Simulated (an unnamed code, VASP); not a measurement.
# Zn3As2 (P4_2/nmc): VASP beside the unnamed code

Aim: how closely do two programs agree when they are given the same cell, functional and k mesh? Of the first pair: The structure shown is the start of the unnamed-code relaxation below; VASP solves that cell, so the two are compared at the walk's first step.

Method: plane waves, with VASP 6.6.1 beside it; PBEsol, in the unnamed code.

## Step 1: Starting point

The structure is tetragonal, space group P4_2/nmc (No. 137). The conventional cell has a = 8.327 Å, b = 8.327 Å, c = 11.736 Å, α = 90.00°, β = 90.00°, γ = 90.00°. Nearest to Zn lie 4 As at 2.45 to 2.81 Å. Nearest to Zn lie 4 As at 2.46 to 2.85 Å. Nearest to Zn lie 4 As at 2.41 to 2.68 Å. Nearest to As lie 6 Zn at 2.41 to 2.85 Å. As has 6 Zn at 2.41 to 2.81 Å nearest. As has 6 Zn at 2.47 to 2.68 Å nearest. Farther neighbours are not listed.

## Step 2: unnamed code: relaxation, PBEsol

The unnamed code runs on its default PAW (the set named soft_2) files.

The two programs are compared at the cell with which this relaxation starts, whose forces are those of its first step.

input.yaml reads:

```yaml
crystal:
  lattice:
    - [8.3268124, 0.0, 0.0]
    - [0.0, 8.3268124, 0.0]
    - [0.0, 0.0, 11.7357805]
  atoms:
    - { symbol: Zn, position: [0.5, 0.72198648, 0.61005347] }
    - { symbol: Zn, position: [0.77801352, 0.0, 0.11005347] }
    - { symbol: Zn, position: [0.22198648, 0.0, 0.11005347] }
    - { symbol: Zn, position: [0.0, 0.77801352, 0.88994653] }
    - { symbol: Zn, position: [0.0, 0.22198648, 0.88994653] }
    - { symbol: Zn, position: [0.5, 0.27801352, 0.61005347] }
    - { symbol: Zn, position: [0.72198648, 0.5, 0.38994653] }
    - { symbol: Zn, position: [0.27801352, 0.5, 0.38994653] }
    - { symbol: Zn, position: [0.5, 0.78042745, 0.88616654] }
    - { symbol: Zn, position: [0.71957255, 0.0, 0.38616654] }
    - { symbol: Zn, position: [0.28042745, 0.0, 0.38616654] }
    - { symbol: Zn, position: [0.0, 0.71957255, 0.61383346] }
    - { symbol: Zn, position: [0.0, 0.28042745, 0.61383346] }
    - { symbol: Zn, position: [0.5, 0.21957255, 0.88616654] }
    - { symbol: Zn, position: [0.78042745, 0.5, 0.11383346] }
    - { symbol: Zn, position: [0.21957255, 0.5, 0.11383346] }
    - { symbol: Zn, position: [0.5, 0.74675958, 0.14619305] }
    - { symbol: Zn, position: [0.75324042, 0.0, 0.64619305] }
    - { symbol: Zn, position: [0.24675958, 0.0, 0.64619305] }
    - { symbol: Zn, position: [0.0, 0.75324042, 0.35380695] }
    - { symbol: Zn, position: [0.0, 0.24675958, 0.35380695] }
    - { symbol: Zn, position: [0.5, 0.25324042, 0.14619305] }
    - { symbol: Zn, position: [0.74675958, 0.5, 0.85380695] }
    - { symbol: Zn, position: [0.25324042, 0.5, 0.85380695] }
    - { symbol: As, position: [0.5, 0.5, 0.74674895] }
    - { symbol: As, position: [0.0, 0.0, 0.24674895] }
    - { symbol: As, position: [0.0, 0.0, 0.75325105] }
    - { symbol: As, position: [0.5, 0.5, 0.25325105] }
    - { symbol: As, position: [0.5, 0.0, 0.7463296] }
    - { symbol: As, position: [0.5, 0.0, 0.2463296] }
    - { symbol: As, position: [0.0, 0.5, 0.7536704] }
    - { symbol: As, position: [0.0, 0.5, 0.2536704] }
    - { symbol: As, position: [0.75231554, 0.75231554, 0.5] }
    - { symbol: As, position: [0.74768446, 0.25231554, 0.0] }
    - { symbol: As, position: [0.25231554, 0.74768446, 0.0] }
    - { symbol: As, position: [0.24768446, 0.24768446, 0.5] }
    - { symbol: As, position: [0.74768446, 0.74768446, 0.0] }
    - { symbol: As, position: [0.75231554, 0.24768446, 0.5] }
    - { symbol: As, position: [0.24768446, 0.75231554, 0.5] }
    - { symbol: As, position: [0.25231554, 0.25231554, 0.0] }
basis:
  ecutwfc: 420
  xc_grid: 2
hamiltonian:
  xc: pbesol
kpoints:
  mp_grid: { grid: [5, 5, 4] }
scf:
  occupations: { method: fermi_dirac, width: 0.05 }
  max_iter: 150
output:
  forces: true
  stress: true
relax:
  f_tol: 0.01
  max_steps: 60
  cell: {}
checkpoint:
  write: "../pbesol.run"
  compress: false
  write_wavefunctions: false
  write_every: 100000
```

On the command line:

```bash
> dft run input.yaml --threads 8 --pin off --max-ram 13189MiB --backend cpu --events-out ev --progress --plain --runs-dir out
```

Numbers of over 12 decimals in the logs are rounded to 6 here.

The log of the run:

```text
Engine: dft, x86_64-unknown-linux-gnu
Pseudopotentials: kind: paw
Pseudopotential: Zn, paw, valence charge 12, recommended cutoff 420 eV (normal), Zn.paw
Pseudopotential: As, paw, valence charge 15, recommended cutoff 420 eV (normal), As.paw
Functional definition: PBEsol
  exchange = pbesol_x
  correlation = pbesol_c
Crystal: 40 atoms, lattice volume = 813.710 Å³
Basis set: ecut = 420 eV, 15815 PW (Γ), exchange–correlation on 120×120×160 points (8 copies of the dense FFT grid, shifted against one another)
Bands: 317, of which v1, the nominal top of the filled ones, is band 264 counted from 1 (263 counted from 0)
Symmetry: 16 space group operations
Space group: P42/nmc (ITA 137), of the structure as read, at distance tolerance 9.3e-5 Å
k-points: 18 of 100
Non-local potential: Zn, projectors of the file, l = 0: 2, l = 1: 2, l = 2: 3, l = 3: 1
Non-local potential: As, projectors of the file, l = 0: 2, l = 1: 2, l = 2: 3, l = 3: 1
PAW form: soft (Blöchl's): semilocal exchange-correlation on the pseudo side does not see the compensation charge
PAW frozen core: Zn, regenerated for the run's functional, and the local potential with it (the file was generated under x = pbe(κ = 0.804, μ = 0.219515), c = pbe(β = 0.066725))
PAW frozen core: As, regenerated for the run's functional, and the local potential with it (the file was generated under x = pbe(κ = 0.804, μ = 0.219515), c = pbe(β = 0.066725))
PAW one-centre angular grid: Zn, 590 points (default); XC on 64 Gauss nodes
PAW one-centre angular grid: As, 590 points (default); XC on 64 Gauss nodes
Initial density: superposition of atomic densities (neutral atoms: chi_scale 0, normalization atom), corrected by the library's trained network
Initial wavefunctions: pseudopotential atomic-orbital guess
Functional: x = pbesol(κ = 0.804, μ = 0.123457), c = pbesol(β = 0.046)
SCF iter   1: F=—  HF=-155753.785886 eV  |F-HF|=—  |Δ(HF+E_count)|=         —  Δρ=3.65e-3  dr2=1.10e-1  ethr=1.77e-3  ⟨swp⟩=6.0  Hψ=22722  notcnv=0  defer=135
preconditioner: auto → Resta (q_TF=auto, 2.539 Å⁻¹)  ε∞=7.0  [insulator: Δε(μ)=0.128 eV  Ē_g=10.195 eV  σ=0.050 eV  W_gap=0.57  n_scr=228 (ndim 8)  ℏωp=25.0 eV  f_vac=0.080  D(μ)=0.76/eV (n_scr^D=0)  ε∞_Penn≈7.0]
SCF iter   2: F=—  HF=-155753.755033 eV  |F-HF|=—  |Δ(HF+E_count)|=   3.09e-2  Δρ=1.40e-3  dr2=2.98e-2  ethr=2.08e-5  ⟨swp⟩=2.0  Hψ=9847  notcnv=0  defer=578
SCF iter   3: F=—  HF=-155753.751705 eV  |F-HF|=—  |Δ(HF+E_count)|=   3.33e-3  Δρ=1.08e-3  dr2=1.32e-2  ethr=5.64e-6  ⟨swp⟩=2.0  Hψ=8012  notcnv=0  defer=578
SCF iter   4: F=—  HF=-155753.751168 eV  |F-HF|=—  |Δ(HF+E_count)|=   5.37e-4  Δρ=3.85e-4  dr2=1.56e-3  ethr=2.50e-6  ⟨swp⟩=2.0  Hψ=8264  notcnv=0  defer=578
SCF iter   5: F=—  HF=-155753.751653 eV  |F-HF|=—  |Δ(HF+E_count)|=   4.85e-4  Δρ=1.81e-4  dr2=3.69e-4  ethr=2.95e-7  ⟨swp⟩=2.0  Hψ=8857  notcnv=0  defer=578
SCF iter   6: F=—  HF=-155753.751951 eV  |F-HF|=—  |Δ(HF+E_count)|=   2.98e-4  Δρ=3.77e-5  dr2=9.65e-6  ethr=6.98e-8  ⟨swp⟩=2.0  Hψ=8301  notcnv=0  defer=578
SCF iter   7: F=—  HF=-155753.751811 eV  |F-HF|=—  |Δ(HF+E_count)|=   1.40e-4  Δρ=4.16e-5  dr2=8.54e-6  ethr=1.83e-9  ⟨swp⟩=2.0  Hψ=9147  notcnv=0  defer=578
SCF iter   8: F=—  HF=-155753.751808 eV  |F-HF|=—  |Δ(HF+E_count)|=   3.38e-6  Δρ=9.94e-6  dr2=6.95e-7  ethr=1.62e-9  ⟨swp⟩=2.0  Hψ=8013  notcnv=0  defer=578
SCF iter   9: F=-155753.751808 eV  HF=-155753.751808 eV  |F-HF|=3.21e-8  |Δ(HF+E_count)|=   3.08e-7  Δρ=1.74e-6  dr2=4.55e-8  ethr=1.89e-11  ⟨swp⟩=3.0  Hψ=20452  notcnv=0
SCF 1 converged in 9 iterations: F = -155753.751808 eV  dr2 = 4.55e-8
  greatest PAW one-centre occupation: 0.999 electrons in one spin orbital (limit 2), on the As atom at site 26 (counted from 0), in its partial waves of l = 2
relax step   1: F+E_penalty+E_count = -155753.75180808 eV  Δ(F+E_penalty+E_count) = +0.000e0 eV  max|allowed force component| = 6.448e-2 eV/Å  Δτ_max = 0.0000 Å  P = -1.027 GPa  Ω = 813.710 Å³  (9 SCF iters, dr2 threshold 1.00e-7 eV, accepted)
Crystal: 40 atoms, lattice volume = 800.010 Å³
Basis set: ecut = 420 eV, 15647 PW (Γ), exchange–correlation on 120×120×160 points (8 copies of the dense FFT grid, shifted against one another)
Initial density: handed on by an earlier stage of this run
Initial wavefunctions: those handed on with the density
iter 1 solved again at ethr=2.05e-6 eV; its pass at ethr=3.10e-3 eV (dr2=1.08e-2 eV) is discarded
SCF iter   1: F=—  HF=-155753.829697 eV  |F-HF|=—  |Δ(HF+E_count)|=         —  Δρ=1.35e-3  dr2=1.10e-2  ethr=2.05e-6  ⟨swp⟩=2.8  Hψ=23656  notcnv=0
preconditioner: auto → Resta (q_TF=auto, 2.546 Å⁻¹)  ε∞=7.0  [insulator: Δε(μ)=0.167 eV  Ē_g=10.301 eV  σ=0.050 eV  W_gap=0.66  n_scr=228 (ndim 8)  ℏωp=25.2 eV  f_vac=0.068  D(μ)=0.68/eV (n_scr^D=0)  ε∞_Penn≈7.0]
[...]
iter 1 solved again at ethr=8.82e-9 eV; its pass at ethr=3.10e-3 eV (dr2=4.65e-5 eV) is discarded
SCF iter   1: F=—  HF=-155753.850535 eV  |F-HF|=—  |Δ(HF+E_count)|=         —  Δρ=3.05e-5  dr2=2.06e-6  ethr=8.82e-9  ⟨swp⟩=4.2  Hψ=42058  notcnv=0
SCF iter   2: F=—  HF=-155753.850385 eV  |F-HF|=—  |Δ(HF+E_count)|=   1.51e-4  Δρ=4.82e-5  dr2=9.16e-6  ethr=3.89e-10  ⟨swp⟩=2.0  Hψ=10509  notcnv=0
[...]
basis re-selected at this cell: Δ(F+E_penalty+E_count) = +6.732e-3 eV, ΔP = -0.000 GPa vs the last step (what re-selecting the basis moved, of the pressure what is left beyond the Pulay correction that the steps carried, after the strain that the cell walked since its last selection, with what the two solves' SCF thresholds leave and, on support functions, any second-order correction that the steps lacked; it is no m [...]
SCF converged after 8 iterations
Free energy (F): -155753.850383 eV
Harris-Foulkes:  -155753.850383 eV  (|F-HF|=8.73e-11)
Internal energy: -155753.842786 eV  (E = F + TS)
E sigma→0 (E₀):  -155753.846585 eV
Entropy (-TS):   -0.007597 eV (-0.190 meV/atom)
Fermi energy:    8.961037 eV
--- Per-component energies (eV) ---
  E_band       = -3430.599847
  E_kinetic    = 4809.371622
  E_local      = -72048.851012  (includes V_loc(G=0)·N_el)
  E_nonlocal   = 4054.992587
  E_hartree    = 34035.421111
  E_xc         = -4519.463774
  E_vxc        = -2533.326277  (∫ρ·V_xc dr)
  E_paw        = -71653.511014  (= ΣΔE_a)
  E_vpaw       = -5783.622071  (= ΣTr[D̂ρ^β])
  E_aug_tail   = -0.008510  (compensation charges beyond the density's cutoff)
  E_ewald      = -50466.393175
  E_core_change = 34.599377  (= ΣΔE_core)
  E_smearing   = -0.007597  (= −TS)
  E_closure    = -0.000000  (closes the sum)
  Σ components = -155753.850383   (vs F -155753.850383, Δ=0.00e0)
--- Forces (eV/Å), atoms counted from 1 ---
  atom   1  Zn     0.00000000     0.00102984    -0.00233375
  atom   2  Zn    -0.00102984     0.00000000    -0.00233375
  atom   3  Zn     0.00102984    -0.00000000    -0.00233375
  atom   4  Zn     0.00000000    -0.00102984     0.00233375
  atom   5  Zn     0.00000000     0.00102984     0.00233375
  atom   6  Zn     0.00000000    -0.00102984    -0.00233375
  atom   7  Zn     0.00102984    -0.00000000     0.00233375
  atom   8  Zn    -0.00102984     0.00000000     0.00233375
  atom   9  Zn    -0.00000000     0.00073603    -0.00020205
  atom  10  Zn    -0.00073603    -0.00000000    -0.00020205
  atom  11  Zn     0.00073603     0.00000000    -0.00020205
  atom  12  Zn     0.00000000    -0.00073603     0.00020205
  atom  13  Zn    -0.00000000     0.00073603     0.00020205
  atom  14  Zn     0.00000000    -0.00073603    -0.00020205
  atom  15  Zn     0.00073603     0.00000000     0.00020205
  atom  16  Zn    -0.00073603    -0.00000000     0.00020205
  atom  17  Zn     0.00000000     0.00171645    -0.00257881
  atom  18  Zn    -0.00171645    -0.00000000    -0.00257881
  atom  19  Zn     0.00171645     0.00000000    -0.00257881
  atom  20  Zn    -0.00000000    -0.00171645     0.00257881
  atom  21  Zn     0.00000000     0.00171645     0.00257881
  atom  22  Zn     0.00000000    -0.00171645    -0.00257881
  atom  23  Zn     0.00171645     0.00000000     0.00257881
  atom  24  Zn    -0.00171645    -0.00000000     0.00257881
[...]
atom  33  As     0.00025583     0.00025583     0.00000000
  atom  34  As    -0.00025583     0.00025583    -0.00000000
  atom  35  As     0.00025583    -0.00025583    -0.00000000
  atom  36  As    -0.00025583    -0.00025583    -0.00000000
  atom  37  As    -0.00025583    -0.00025583    -0.00000000
  atom  38  As     0.00025583    -0.00025583    -0.00000000
  atom  39  As    -0.00025583     0.00025583     0.00000000
  atom  40  As     0.00025583     0.00025583     0.00000000
  max |Σ_I F_I| component: 1.47e-17 eV/Å
--- Stress (GPa, compression-positive) ---
       -0.000331       0.000000       0.000000
        0.000000      -0.000331       0.000000
        0.000000       0.000000      -0.005183
  P = ⅓ Tr σ = -0.0019 GPa (-0.019 kbar)
--- Relaxed structure (6 steps of the walk, 6 accepted, 1 SCFs on fresh bases) ---
  F+E_penalty+E_count = -155753.85038337 eV   max|allowed force component| = 3.768e-3 eV/Å   (the final SCF, on the basis selected at the relaxed cell)
  cell:  # Å, volume = 796.4685 Å³
    - [8.274981, 0, 0.0]
    - [0, 8.274981, 0.0]
    - [0.0, 0.0, 11.631470]
  atoms:
    - { symbol: Zn, position: [0.5, 0.726899, 0.616745] }
    - { symbol: Zn, position: [0.773101, 0, 0.116745] }
    - { symbol: Zn, position: [0.226899, 0, 0.116745] }
    - { symbol: Zn, position: [0, 0.773101, 0.883255] }
    - { symbol: Zn, position: [0, 0.226899, 0.883255] }
    - { symbol: Zn, position: [0.5, 0.273101, 0.616745] }
    - { symbol: Zn, position: [0.726899, 0.5, 0.383255] }
    - { symbol: Zn, position: [0.273101, 0.5, 0.383255] }
    - { symbol: Zn, position: [0.5, 0.775310, 0.887582] }
    - { symbol: Zn, position: [0.724690, 0, 0.387582] }
    - { symbol: Zn, position: [0.275310, 0, 0.387582] }
    - { symbol: Zn, position: [0, 0.724690, 0.612418] }
    - { symbol: Zn, position: [0, 0.275310, 0.612418] }
    - { symbol: Zn, position: [0.5, 0.224690, 0.887582] }
    - { symbol: Zn, position: [0.775310, 0.5, 0.112418] }
    - { symbol: Zn, position: [0.224690, 0.5, 0.112418] }
    - { symbol: Zn, position: [0.5, 0.748709, 0.141212] }
    - { symbol: Zn, position: [0.751291, 0, 0.641212] }
    - { symbol: Zn, position: [0.248709, 0, 0.641212] }
    - { symbol: Zn, position: [0, 0.751291, 0.358788] }
    - { symbol: Zn, position: [0, 0.248709, 0.358788] }
    - { symbol: Zn, position: [0.5, 0.251291, 0.141212] }
    - { symbol: Zn, position: [0.748709, 0.5, 0.858788] }
    - { symbol: Zn, position: [0.251291, 0.5, 0.858788] }
    - { symbol: As, position: [0.5, 0.5, 0.751268] }
    - { symbol: As, position: [0, 0, 0.251268] }
    - { symbol: As, position: [0, 0, 0.748732] }
    - { symbol: As, position: [0.5, 0.5, 0.248732] }
    - { symbol: As, position: [0.5, 0, 0.747551] }
    - { symbol: As, position: [0.5, 0, 0.247551] }
    - { symbol: As, position: [0, 0.5, 0.752449] }
    - { symbol: As, position: [0, 0.5, 0.252449] }
    - { symbol: As, position: [0.748303, 0.748303, 0.5] }
    - { symbol: As, position: [0.751697, 0.248303, 0] }
    - { symbol: As, position: [0.248303, 0.751697, 0] }
    - { symbol: As, position: [0.251697, 0.251697, 0.5] }
    - { symbol: As, position: [0.751697, 0.751697, 0] }
    - { symbol: As, position: [0.748303, 0.251697, 0.5] }
    - { symbol: As, position: [0.251697, 0.748303, 0.5] }
    - { symbol: As, position: [0.248303, 0.248303, 0] }
```

It took 3.2 min on 8 threads of Intel Xeon 6975P-C (Granite Rapids), shared host; peak memory 10 GiB.

Reading the cycles: dr2 is the Hartree energy of the density residual (eV), the measure of convergence; HF is the Harris–Foulkes estimate of the energy, which meets the free energy F at convergence.

(Continued in part 2 of 2.)

[Lines on the potential files, build, host, timing and source positions are cut from VASP's logs without a mark.]

[Logs are printed without paths, hosts, clocks, repeated set-up lines and the standing remarks that a program may print on its own settings, such as how far it seeks lower states.]

[Hosts, paths, dates, database ids (printed as entryN), source tags and the programs' standing remarks are cut or masked in the printed files.]

[VASP runs that did not converge can be left out without a line of their own.]
